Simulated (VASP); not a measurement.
## CrO2: magnetic orders

Is CrO2 a ferromagnet or an antiferromagnet at this level? The start is a cell from a database of measured crystal structures.

Program: VASP 6.6.1. Level of theory: r2SCAN, DFT+U (Cr d 4 eV), spin-polarised, from parallel moments; plane waves and PAW (Cr_pv, O), in the first sound run; inputs show where later runs differ. Results are calculated unless marked as measured.

Most raw output is cut from this account.

### Step 1. Set-up

It takes space group P4_2/mnm (No. 136, tetragonal). Conventional cell: a = 4.421 Å, b = 4.421 Å, c = 2.917 Å, α = 90.00°, β = 90.00°, γ = 90.00°. Nearest to Cr lie 6 O at 1.88 to 1.92 Å. Nearest to O lie 3 Cr at 1.88 to 1.92 Å. Farther neighbours and most contacts between anions are not listed.

As a file:

```xyz
6
Lattice="4.4210 0.0000 0.0000 0.0000 4.4210 0.0000 0.0000 0.0000 2.9170" Properties=species:S:1:pos:R:3 pbc="T T T"
Cr    2.2105    2.2105    1.4585
Cr    0.0000    0.0000    0.0000
O     3.5412    0.8798    1.4585
O     3.0903    3.0903    0.0000
O     0.8798    3.5412    1.4585
O     1.3307    1.3307    0.0000
```

### Step 2. Magnetic order, start order fm, signs ++

Each run starts from other signs of the moments at the same geometry and cutoff; gentle mixing helps it keep them. Any wave vector in a name is a fraction of the reciprocal vectors of the first cell as typed.

File INCAR:

```
SYSTEM = CrO2
PREC = Accurate
ENCUT = 480
EDIFF = 1E-06
NELM = 150
ISMEAR = 0
SIGMA = 0.05
LREAL = .FALSE.
ALGO = Normal
METAGGA = R2SCAN
LASPH = .TRUE.
NBANDS = 33
ISPIN = 2
MAGMOM = 3 3 0 0 0 0
LDAU = .TRUE.
LDAUTYPE = 2
LDAUL = 2 -1
LDAUU = 4 0
LDAUJ = 0 0
LDAUPRINT = 1
LMAXMIX = 4
LORBIT = 11
LWAVE = .FALSE.
LCHARG = .TRUE.
KPAR = 2
AMIX = 0.2
BMIX = 1E-04
AMIX_MAG = 0.8
BMIX_MAG = 1E-04
```

File POSCAR:

```
CrO2
1.0
    4.4210000000      0.0000000000      0.0000000000
    0.0000000000      4.4210000000      0.0000000000
    0.0000000000      0.0000000000      2.9170000000
Cr O
2 4
Direct
    0.5000000000      0.5000000000      0.5000000000
    0.0000000000      0.0000000000      0.0000000000
    0.8010000000      0.1990000000      0.5000000000
    0.6990000000      0.6990000000      0.0000000000
    0.1990000000      0.8010000000      0.5000000000
    0.3010000000      0.3010000000      0.0000000000
```

File KPOINTS:

```
Automatic mesh
0
Gamma
4 4 6
0 0 0
```

Potentials, in the order of the species: Cr_pv and O (PBE family, release 64).

Run with:

```console
mpirun -np 2 vasp_std
```

Run time: 2.4 min. Hardware: 2 MPI ranks of Intel Xeon 6975P-C (Granite Rapids), shared host; peak memory 0.43 GiB; 4.7 min of CPU time.

The magnetic state follows from one typed start and may not be the lowest. The k-mesh is coarse for a metal. The PAW data sets were made with PBE, which is usual practice but a small mismatch for other functionals.

This step gave:

```
electronic cycles                                 : 44
electrons                                         : 48
free energy (TOTEN)                               : -60.9617 eV
energy at zero smearing                           : -60.9609 eV
Fermi energy                                      : 4.971 eV
moment of the cell, from the last line of the log : 4 μB
labelled metallic, from the levels on this mesh   : yes
```

Spin moment in the PAW sphere by atom:

```csv
atom,spin moment in the PAW sphere (μB)
Cr1,2.59
Cr2,2.59
O3,-0.24
O4,-0.24
O5,-0.24
O6,-0.24
```

Force by atom:

| atom | x (eV/Å) | y (eV/Å) | z (eV/Å) | size |
| --- | --- | --- | --- | --- |
| Cr1 | 0.0000 | 0.0000 | 0.0000 | 0.0000 |
| Cr2 | 0.0000 | 0.0000 | 0.0000 | 0.0000 |
| O3 | -0.0667 | 0.0667 | 0.0000 | 0.0944 |
| O4 | 0.0667 | 0.0667 | 0.0000 | 0.0944 |
| O5 | 0.0667 | -0.0667 | 0.0000 | 0.0944 |
| O6 | -0.0667 | -0.0667 | 0.0000 | 0.0944 |

Spin density in the ab plane at fractional z = 0.000, with atoms of Cr and O within 0.2 Å of it.

Ten even steps from '0' (-0.5 e/Å³) to '9' (3.0 e/Å³), each cell a mean:
```
86311111111125
43211111111112
11111111000111
11111111000011
11111111000011
11111111100011
11111111111111
11110111111111
11100011111111
11100001111111
11100011111111
21111111111123
63111111111136
96211111111148
```
Columns run along a (4.4 Å), rows up along b (4.4 Å). Atoms in or near the plane, at fractional coordinates: Cr at (0.00, 0.00), O at (0.70, 0.70), O at (0.30, 0.30).

Valence density in the ab plane at fractional z = 0.000, with atoms of Cr and O within 0.2 Å of it. It is the smooth field of the valence electrons, not physical close to the nuclei.

Ten even steps from '0' (0 e/Å³) to '9' (11 e/Å³), each cell a mean:
```
85100000000026
32000000000012
00000000123100
00000000256300
00000000255200
00000000122100
00000000000000
00011100000000
00034310000000
00146410000000
00134310000000
11011000000001
63100000000025
96100000000038
```
Columns run along a (4.4 Å), rows up along b (4.4 Å). Atoms in or near the plane, at fractional coordinates: Cr at (0.00, 0.00), O at (0.70, 0.70), O at (0.30, 0.30).

The largest moment at the end is 2.59 μB, and the moments of the cell sum to 4.00 μB.

### Step 3. Magnetic order, start order AFM 1, signs +-

This step: r2SCAN, DFT+U (Cr d 4 eV), spin-polarised, from moments of both signs; plane waves and PAW (Cr_pv, O) (VASP 6.6.1).

INCAR: that of step 2 with these lines changed.

```diff
@@ -13,3 +13,3 @@
 ISPIN = 2
-MAGMOM = 3 3 0 0 0 0
+MAGMOM = 3 -3 0 0 0 0
 LDAU = .TRUE.
```

POSCAR is that of step 2.

KPOINTS is that of step 2.

Run with:

```console
mpirun -np 2 vasp_std
```

Wall time 1.8 min (2 MPI ranks); peak memory 0.42 GiB; 3.5 min of CPU time.

The gap is read on the k-mesh alone, so it is an upper bound where the band edges lie off the mesh.

A gap read on the k-mesh alone can miss the band edges.

This step gave:

| Quantity | Value |
| --- | --- |
| electronic cycles | 34 |
| free energy (TOTEN) | -60.6315 eV |
| Fermi energy | 4.983 eV |
| labelled metallic, from the levels on this mesh | no |
| gap on the k-mesh | 0.3572 eV |
| least direct gap on the k-mesh | 0.3578 eV |

Spin moment in the PAW sphere by atom:

```csv
atom,spin moment in the PAW sphere (μB)
Cr1,2.17
Cr2,-2.17
O3,-0.03
O4,0.03
O5,-0.03
O6,0.03
```

Force by atom:

```
atom  x (eV/Å)  y (eV/Å)  z (eV/Å)   size
 Cr1     0.000     0.000     0.000  0.000
 Cr2     0.000     0.000     0.000  0.000
  O3    -0.176     0.176     0.000  0.248
  O4     0.176     0.176     0.000  0.248
  O5     0.176    -0.176     0.000  0.248
  O6    -0.176    -0.176     0.000  0.248
```

Spin density in the ab plane at fractional z = 0.000, with atoms of Cr and O within 0.2 Å of it.

Ten even steps from '0' (-2.6 e/Å³) to '9' (0.1 e/Å³), each cell a mean:
```
23799999999985
66899999999998
99999999999999
99999999999999
99999999999999
99999999999999
99999999999999
99999999999999
99999999999999
99999999999999
99999999999999
89999999999987
47999999999963
04899999999962
```
Columns run along a (4.4 Å), rows up along b (4.4 Å). Atoms in or near the plane, at fractional coordinates: Cr at (0.00, 0.00), O at (0.70, 0.70), O at (0.30, 0.30).

Valence density in the ab plane at fractional z = 0.000, with atoms of Cr and O within 0.2 Å of it. It is the smooth field of the valence electrons, not physical close to the nuclei.

Values in e/Å³, 14 rows by 14 columns, each cell a mean:
```
 9  6  2  0  0  0  0  0  0  0  0  1  3  8
 4  3  1  0  0  0  0  0  0  1  1  1  1  3
 1  0  0  0  0  0  0  0  1  3  3  2  1  1
 0  0  0  0  0  0  0  1  3  6  7  3  1  0
 0  0  0  0  0  0  0  1  3  6  6  3  1  0
 0  0  0  0  0  0  0  0  1  3  3  1  0  0
 0  0  0  0  0  0  0  0  0  1  1  0  0  0
 0  0  0  1  2  1  1  0  0  0  0  0  0  0
 0  0  1  4  5  4  1  0  0  0  0  0  0  0
 0  0  2  5  7  5  2  0  0  0  0  0  0  0
 0  1  1  4  5  4  1  0  0  0  0  0  0  0
 2  1  1  1  2  1  0  0  0  0  0  0  1  2
 7  5  1  1  0  0  0  0  0  0  0  0  3  6
11  7  2  0  0  0  0  0  0  0  0  1  4  9
```
Columns run along a (4.4 Å), rows up along b (4.4 Å). Atoms in or near the plane, at fractional coordinates: Cr at (0.00, 0.00), O at (0.70, 0.70), O at (0.30, 0.30).

The largest moment at the end is 2.17 μB, and the moments of the cell sum to 0.00 μB.

### Step 4. No spin polarisation

This step: r2SCAN, DFT+U (Cr d 4 eV), no spin polarisation; plane waves and PAW (Cr_pv, O) (VASP 6.6.1).

A run without spin shows what magnetism as such gains.

INCAR: that of step 3 with these lines changed.

```diff
@@ -11,5 +11,3 @@
 LASPH = .TRUE.
-NBANDS = 33
-ISPIN = 2
-MAGMOM = 3 -3 0 0 0 0
+NBANDS = 30
 LDAU = .TRUE.
@@ -23,3 +21,3 @@
 LWAVE = .FALSE.
-LCHARG = .TRUE.
+LCHARG = .FALSE.
 KPAR = 2
```

POSCAR is that of step 3.

KPOINTS is that of step 3.

Run with:

```console
mpirun -np 2 vasp_std
```

Run time: 69 s. Hardware: 2 MPI ranks; peak memory 0.34 GiB.

This run has no spin polarisation, so a moment on Cr, if there is one, isn't seen.

Numbers from this step:

```yaml
electronic_cycles: 43
free_energy_toten: -55.5381 eV
energy_at_zero_smearing: -55.5325 eV
fermi_energy: 5.555 eV
labelled_metallic_from_the_levels_on_this_mesh: yes
```

Force by atom:

```csv
atom,x (eV/Å),y (eV/Å),z (eV/Å),size
Cr1,0.000,0.000,0.000,0.000
Cr2,0.000,0.000,0.000,0.000
O3,-0.461,0.461,0.000,0.653
O4,0.461,0.461,0.000,0.653
O5,0.461,-0.461,0.000,0.653
O6,-0.461,-0.461,0.000,0.653
```

Energy at zero smearing: -55.53253 eV.

### Step 5. Summary

This step: collinear magnetic orders, r2SCAN, DFT+U (Cr d 4 eV); plane waves and PAW (VASP 6.6.1).

Derived from the runs above.

This step gave:

```
mean moment in the lowest run : 2.594 μB
```

Orders, by row:

| order | signs | energy above the lowest (meV/magnetic atom) | total moment (μB) | mean moment on carriers (μB) | gap on the mesh (eV) | signs at the end, of the atoms given a moment |
| --- | --- | --- | --- | --- | --- | --- |
| fm | ++ | 0 | 4 | 2.594 | 0 | ++ |
| afm 1 | +- | 164.7 | 0 | 2.17 | 0.3572 | +- |
| nm |  | 2714 | 0 | 0 | 0 | - |

### Step 6. Magnetic order, bad settings

This step: r2SCAN, DFT+U (Cr d 4 eV), spin-polarised, from parallel moments; plane waves and PAW (Cr_pv, O) (VASP 6.6.1).

As a lesson, the run is repeated with a fault in its input.

File INCAR:

```
SYSTEM = CrO2
PREC = Accurate
ENCUT = 35
EDIFF = 1E-05
NELM = 62
ISMEAR = 0
SIGMA = 0.05
LREAL = .FALSE.
ALGO = Normal
METAGGA = R2SCAN
LASPH = .TRUE.
NBANDS = 33
ISPIN = 2
MAGMOM = 3 3 0 0 0 0
LDAU = .TRUE.
LDAUTYPE = 2
LDAUL = 2 -1
LDAUU = 4 0
LDAUJ = 0 0
LDAUPRINT = 1
LMAXMIX = 4
LORBIT = 11
LWAVE = .FALSE.
LCHARG = .FALSE.
KPAR = 2
```

POSCAR is that of step 4.

KPOINTS is that of step 4.

Run with:

```console
mpirun -np 2 vasp_std
```

The job ended after 3.2 s (2 MPI ranks).

The program stopped with an error after it had entered the main loop, so the run gives no result. The fault in the input: cutoff typed in rydberg.

### Step 7. Summary of results

- mean moment in the lowest run: 2.59 μB

What this shows: The lowest run started as fm and holds 2.59 μB on average over the atoms that were given a moment; the next state, from afm 1, lies 164.7 meV a magnetic atom higher. It ends with the signs ++ and a net moment of 4.00 μB a cell: the moments given at the start all parallel. The cell was not relaxed for each state; the pressures of the magnetic ones run from 5.4 to 8.6 GPa, which can move the order. On this k mesh the moments and energy differences of a metal are not converged, and no denser mesh was tried, so the order found is tentative. No other collinear orders were tried, and their comparison leaves spin-orbit coupling out.

[Lines on the potential files, build, host, timing and source positions are cut from VASP's logs without a mark.]

[Logs are printed without paths, hosts, clocks, repeated set-up lines and the standing remarks that a program may print on its own settings, such as how far it seeks lower states.]

[Hosts, paths, dates, database ids (printed as entryN), source tags and the programs' standing remarks are cut or masked in the printed files.]

[In band tables of VASP the shares of atoms and orbitals are scaled to a sum of 1 inside the atoms' spheres.]

[Runs that stopped without an error message from VASP are left out.]
